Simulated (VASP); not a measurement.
# KHfO3 (P1) in VASP: single point with r2SCAN

Aim: the single point of KHfO3 with r2SCAN.

Everything below comes from runs of VASP 6.6.1. Logs are shortened: lines on timing, memory, paths and dates and some standing lists are left out, and cuts for length are marked.

### 1 The cell of the first run

The typed cell holds 5 atoms: a = 4.155 Å, b = 4.170 Å, c = 4.162 Å, α = 89.97°, β = 90.02°, γ = 90.07°.

### 2 Single point, r2SCAN

Contents of POSCAR:

```
KHfO3
1.0
    4.1551434916     -0.0025339659     -0.0006042232
   -0.0025333401      4.1700691554      0.0012083084
   -0.0006041281      0.0012087071      4.1616747065
K Hf O
1 1 3
Direct
    0.5194101281      0.4971415120      0.5097687087
    0.0026377121      0.0002592319      0.0323431745
    0.5058583303     -0.0209096127      0.0117448359
   -0.0040275124      0.5041613859     -0.0153165215
    0.0185738066     -0.0001370384      0.5171337738
```

Contents of INCAR.step1:

```
SYSTEM = KHfO3
  PREC = Accurate
  ENCUT = 520
  ISMEAR = 0
  SIGMA = 0.1
  LREAL = .FALSE.
  LASPH = .TRUE.
  NELM = 60
  NBANDS = 26
  GGA = PE
  ALGO = Normal
  EDIFF = 1E-4
  LWAVE = .TRUE.
  LCHARG = .FALSE.
```

Contents of INCAR.step2:

```
SYSTEM = KHfO3
  PREC = Accurate
  ENCUT = 520
  EDIFF = 1E-7
  ISMEAR = 0
  SIGMA = 0.1
  LREAL = .FALSE.
  LASPH = .TRUE.
  NELM = 60
  ALGO = Normal
  ISIF = 2
  LWAVE = .FALSE.
  LCHARG = .FALSE.
  METAGGA = R2SCAN
  LMIXTAU = .TRUE.
  NBANDS = 26
  ISTART = 1
```

Contents of KPOINTS:

```
regular mesh
0
G
  5 5 5
  0 0 0
```

Potentials or basis: VASP PAW PBE potentials, release 64 (K_sv, Hf_pv, O).

Launch:

```
$ cat potpaw_PBE.64/K_sv/POTCAR potpaw_PBE.64/Hf_pv/POTCAR potpaw_PBE.64/O/POTCAR > POTCAR
$ cp INCAR.step1 INCAR
$ mpirun -np 1 vasp_std > vasp.out
$ cp INCAR.step2 INCAR
$ mpirun -np 1 vasp_std > vasp.out
```

OUTCAR:

```text
SYSTEM = KHfO3
   PREC = Accurate
   ENCUT = 520
   EDIFF = 1E-7
   ISMEAR = 0
   LREAL = .FALSE.
   LASPH = .TRUE.
   NELM = 60
   ISIF = 2
   METAGGA = R2SCAN
   ISTART = 1

 ion  position               nearest neighbor table
   1  0.519  0.497  0.510-   4 2.80   3 2.89   2 3.51   2 3.52   2 3.58   2 3.60   2 3.61   2 3.63
                             2 3.69   2 3.71
   2  0.003  0.000  0.032-   5 2.02   3 2.07   4 2.08   3 2.09   4 2.11   5 2.15   1 3.51   1 3.52
                             1 3.58   1 3.60   1 3.61   1 3.63   1 3.69   1 3.71
   3  0.506  0.979  0.012-   2 2.07   2 2.09   1 2.89
   4  0.996  0.504  0.985-   2 2.08   2 2.11   1 2.80
   5  0.019  1.000  0.517-   2 2.02   2 2.15

  LATTYP: Found a triclinic cell.
 ALAT       =     4.1700701000
 B/A-ratio  =     0.9964207336
 C/A-ratio  =     0.9979868026
 COS(alpha) =     0.0002907574
 COS(beta)  =     0.0005802831
 COS(gamma) =     0.0012173855

  Lattice vectors:

 A1 = (  -0.0025333401,   4.1700691554,   0.0012083084)
 A2 = (  -4.1551434916,   0.0025339659,   0.0006042232)
 A3 = (  -0.0006041281,   0.0012087071,   4.1616747065)

Analysis of symmetry for initial positions (statically):
=====================================================================
 Subroutine PRICEL returns:
 Original cell was already a primitive cell.

 Routine SETGRP: Setting up the symmetry group for a
 triclinic supercell.

 Subroutine GETGRP returns: Found  1 space group operations
 (whereof  1 operations were pure point group operations)
 out of a pool of  2 trial point group operations.

The static configuration has the point symmetry C_1 .

Analysis of symmetry for dynamics (positions and initial velocities):
=====================================================================
 Subroutine PRICEL returns:
 Original cell was already a primitive cell.

 Routine SETGRP: Setting up the symmetry group for a
 triclinic supercell.

 Subroutine GETGRP returns: Found  1 space group operations
 (whereof  1 operations were pure point group operations)
 out of a pool of  2 trial point group operations.

The dynamic configuration has the point symmetry C_1 .

 Subroutine INISYM returns: Found  1 space group operations
 (whereof  1 operations are pure point group operations),
 and found     1 'primitive' translations

----------------------------------------------------------------------------------------

                                     Primitive cell

  volume of cell :      72.1103

  direct lattice vectors                    reciprocal lattice vectors
     4.155143492 -0.002533966 -0.000604223     0.240665670  0.000146196  0.000034894
    -0.002533340  4.170069155  0.001208308     0.000146232  0.239804286 -0.000069627
    -0.000604128  0.001208707  4.161674707     0.000034899 -0.000069604  0.240287907

  length of vectors
     4.155144308  4.170070100  4.161674926     0.240665717  0.239804340  0.240287920

  position of ions in fractional coordinates (direct lattice)
     0.519410128  0.497141512  0.509768709
     0.002637712  0.000259232  0.032343174
     0.505858330  0.979090387  0.011744836
     0.995972488  0.504161386  0.984683479
     0.018573807  0.999862962  0.517133774

  ion indices of the primitive-cell ions
   primitive index   ion index
                 1           1
                 2           2
                 3           3
                 4           4
                 5           5

----------------------------------------------------------------------------------------

 KPOINTS: regular mesh

Automatic generation of k-mesh.
 Grid dimensions read from file:
 generate k-points for:    5    5    5

 Generating k-lattice:

  Cartesian coordinates                     Fractional coordinates (reciprocal lattice)
     0.048133134  0.000029239  0.000006979     0.200000000  0.000000000  0.000000000
     0.000029246  0.047960857 -0.000013925    -0.000000000  0.200000000  0.000000000
     0.000006980 -0.000013921  0.048057581     0.000000000  0.000000000  0.200000000

  Length of vectors
     0.048133143  0.047960868  0.048057584

  Shift w.r.t. Gamma in fractional coordinates (k-lattice)
     0.000000000  0.000000000  0.000000000

 Subroutine IBZKPT returns following result:
 ===========================================

 Found     63 irreducible k-points:

 Following reciprocal coordinates:
            Coordinates               Weight
  0.000000  0.000000  0.000000      1.000000
  0.200000 -0.000000 -0.000000      2.000000
  0.400000  0.000000  0.000000      2.000000
 -0.000000  0.200000 -0.000000      2.000000
  0.200000  0.200000  0.000000      2.000000
  0.400000  0.200000 -0.000000      2.000000
[... 16 lines left out ...]
 -0.200000  0.200000  0.200000      2.000000
 -0.000000  0.400000  0.200000      2.000000
 [... further k-points ...]
   k-points           NKPTS =     63   k-points in BZ     NKDIM =     63   number of bands    NBANDS=     26
   number of dos      NEDOS =    301   number of ions     NIONS =      5
   total plane-waves  NPLWV =  32768
   dimension x,y,z NGX =    32 NGY =   32 NGZ =   32
   dimension x,y,z NGXF=    64 NGYF=   64 NGZF=   64
   ions per type =               1   1   3
   NGX,Y,Z   is equivalent  to a cutoff of  12.80, 12.76, 12.78 a.u.
   NGXF,Y,Z  is equivalent  to a cutoff of  25.61, 25.51, 25.57 a.u.
 SYSTEM =  KHfO3
   PREC   = accura    normal or accurate (medium, high low for compatibility)
   ISTART =      1    job   : 0-new  1-cont  2-samecut
   ICHARG =      0    charge: 1-file 2-atom 10-const
   ISPIN  =      1    spin polarized calculation?
   LNONCOLLINEAR =      F non collinear calculations
   LSORBIT =      F    spin-orbit coupling
   LASPH  =      T    aspherical Exc in radial PAW
   ENCUT  =  520.0 eV  38.22 Ry    6.18 a.u.   7.73  7.75  7.74*2*pi/ulx,y,z
   NELM   =     60;   NELMIN=  2; NELMDL=  0     # of ELM steps
   EDIFF  = 0.1E-06   stopping-criterion for ELM
   LREAL  =      F    real-space projection
   EDIFFG = 0.1E-05   stopping-criterion for IOM
   NSW    =      0    number of steps for IOM
   IBRION =     -1    ionic relax: 0-MD 1-quasi-New 2-CG
   NFREE  =      0    steps in history (QN), initial steepest desc. (CG)
   ISIF   =      2    stress and relaxation
   ISYM   =      2    0-nonsym 1-usesym 2-fastsym
   POTIM  = 0.5000    time-step for ionic-motion
   TEBEG  =    0.0;   TEEND  =   0.0 temperature during run
   PSTRESS=    0.0 pullay stress
   NELECT =      37.0000    total number of electrons
   NUPDOWN=      -1.0000    fix difference up-down
   EMIN   =  10.00;   EMAX   =-10.00  energy-range for DOS
   EFERMI =   0.00;   METHOD = LEGACY
   ISMEAR =     0;   SIGMA  =   0.10  broadening in eV -4-tet -1-fermi 0-gaus
   EFERMI_NEDOS =   21; number of points for ismear=-14 and -15
   IALGO  =     38    algorithm
   IMIX   =      4    mixing-type and parameters
     AMIX     =   0.40;   BMIX     =  1.00
     AMIX_MAG =   1.60;   BMIX_MAG =  1.00
  volume/ion in A,a.u.               =      14.42        97.32
  Fermi-wavevector in a.u.,A,eV,Ry     =   1.310619  2.476710 23.371016  1.717721
  Thomas-Fermi vector in A             =   2.441136
   LORBIT       =      0    0 simple, 1 ext, 2 COOP (PROOUT), +10 PAW based schemes
   METAGGA = R2SCAN    functional components
   LHFCALC =     F    Hartree Fock is set to
   AEXX    =    0.0000 exact exchange contribution
   IVDW    =     0    specifies the selected vdW correction
   LEPSILON=     F    determine dielectric tensor
   LRPA    =     F    only Hartree local field effects (RPA)
 non-spin polarized calculation
 Gauss-broadening in eV      SIGMA  =   0.10
  energy-cutoff  :      520.00
  volume of cell :       72.11
 maximum number of plane-waves:      1954
   NGX = 15   NGY = 15   NGZ = 15

 number of electron      37.0000001 magnetization

 Free energy of the ion-electron system (eV)
  ---------------------------------------------------
  ext. energy  EPLUGINS =         0.00000000
  ---------------------------------------------------
  free energy    TOTEN  =       -82.75944444 eV

  energy without entropy =      -82.75381668  energy(sigma->0) =      -82.75663056

 E-fermi :  -0.0347     XC(G=0): -10.7292

 val. band max:       -0.1090647016   @ k =   0.0000   0.0000   0.0000
 cond. band min:       0.1945279372   @ k =  -0.4000  -0.4000   0.4000
 fundamental gap:      0.3035926388
 Fermi energy:        -0.0346612526

 k-point     1 :       0.0000    0.0000    0.0000
  band No.  band energies     occupation
      1     -29.3511      2.00000
      2     -29.3417      2.00000
      3     -29.3377      2.00000
      4     -28.2320      2.00000
      5     -17.4762      2.00000
      6     -16.9081      2.00000
[... 18 lines left out ...]
     25       8.7908      0.00000
     26       9.6914      0.00000

 k-point     2 :       0.2000   -0.0000   -0.0000
  band No.  band energies     occupation
      1     -29.3955      2.00000
      2     -29.3496      2.00000
      3     -29.3366      2.00000
      4     -28.2250      2.00000
      5     -17.3896      2.00000
      6     -16.8592      2.00000
[... 18 lines left out ...]
     25       9.2162      0.00000
     26       9.7761      0.00000

 k-point     3 :       0.4000    0.0000    0.0000
  band No.  band energies     occupation
      1     -29.4799      2.00000
      2     -29.3474      2.00000
      3     -29.3344      2.00000
      4     -28.2144      2.00000
      5     -17.3507      2.00000
      6     -16.8501      2.00000
[... 18 lines left out ...]
     25       9.7506      0.00000
     26      10.1332      0.00000

 k-point     4 :      -0.0000    0.2000   -0.0000
  band No.  band energies     occupation
      1     -29.3891      2.00000
      2     -29.3492      2.00000
      3     -29.3400      2.00000
      4     -28.2251      2.00000
      5     -17.4011      2.00000
      6     -16.8998      2.00000
[... 18 lines left out ...]
     25       9.1860      0.00000
     26       9.7384      0.00000
[... 496 lines left out ...]
      1     -29.4741      2.00000
      2     -29.3978      2.00000
      3     -29.3804      2.00000
      4     -28.2117      2.00000
      5     -16.9753      2.00000
      6     -16.6247      2.00000
[... 18 lines left out ...]
     25      10.7307      0.00000
     26      11.0414      0.00000

 k-point    23 :      -0.2000    0.2000    0.2000
  band No.  band energies     occupation
      1     -29.4012      2.00000
      2     -29.3922      2.00000
      3     -29.3825      2.00000
      4     -28.2170      2.00000
      5     -17.0924      2.00000
      6     -16.6800      2.00000
[... 18 lines left out ...]
     25      10.0742      0.00000
     26      11.2127      0.00000

 k-point    24 :      -0.0000    0.4000    0.2000
  band No.  band energies     occupation
      1     -29.4650      2.00000
      2     -29.3982      2.00000
      3     -29.3366      2.00000
      4     -28.2135      2.00000
      5     -17.2218      2.00000
      6     -16.7220      2.00000
[... 18 lines left out ...]
     25      10.4382      0.00000
     26      10.5959      0.00000

 [... further k-points ...]
[... 5 lines left out ...]
  --------------------------------------------------------------------------------------
  -------------------------------------------------------------------------------------
  Total       -1.2379919     -1.9696595     -1.0288526      0.0026618      0.0235486     -0.0077900
  in kB      -27.5062374    -43.7627427    -22.8594903      0.0591415      0.5232124     -0.1730815
  external PRESSURE =     -31.3761568 kB  Pullay stress =       0.0000000 kB

 VOLUME and BASIS-vectors are now :
 -----------------------------------------------------------------------------
  energy-cutoff  :      520.00
  volume of cell :       72.11
      direct lattice vectors                 reciprocal lattice vectors
     4.155143492 -0.002533966 -0.000604223     0.240665670  0.000146196  0.000034894
    -0.002533340  4.170069155  0.001208308     0.000146232  0.239804286 -0.000069627
    -0.000604128  0.001208707  4.161674707     0.000034899 -0.000069604  0.240287907

 POSITION                                       TOTAL-FORCE (eV/Angst)
 -----------------------------------------------------------------------------------
      2.15666      2.07241      2.12178        -0.187760      0.027508      0.167808
      0.01094      0.00111      0.13460         0.253367     -0.017014     -0.974878
      2.09943      4.08161      0.04976        -0.034092      0.342597      0.193013
      4.13654      2.10105      4.09794         0.132899     -0.433580      0.578752
      0.07433      4.17008      2.15334        -0.164414      0.080488      0.035306
 -----------------------------------------------------------------------------------
    total drift:                               -0.002059     -0.001520     -0.003024

  FREE ENERGIE OF THE ION-ELECTRON SYSTEM (eV)
  ---------------------------------------------------
  free  energy   TOTEN  =       -82.7594444371 eV

  energy  without entropy=      -82.7538166771  energy(sigma->0) =      -82.75663056
```

Run time: 1.9 min. Hardware: 1 thread of Intel Xeon 6975P-C (Granite Rapids), shared host; peak memory 0.26 GiB.

What came out:

```
Free energy   : -82.7594 eV
Pressure      : -3.1 GPa
Largest force : 1.007 eV/Å
```

Forces in eV/Å, atoms in the order of the input:
```
K   -0.188  0.028  0.168
Hf   0.253 -0.017 -0.975
O   -0.034  0.343  0.193
O    0.133 -0.434  0.579
O   -0.164  0.080  0.035
```

Stress tensor (GPa, compression positive):
```
-2.75  0.01 -0.02
 0.01 -4.38  0.05
-0.02  0.05 -2.29
```

Caveat: the PAW data sets were made with another functional, which shifts forces and pressure a little; spin-orbit coupling is left out, which moves the levels of the heavy elements; an odd number of electrons without spin polarisation forces a metal; a magnetic or distorted state may lie lower.
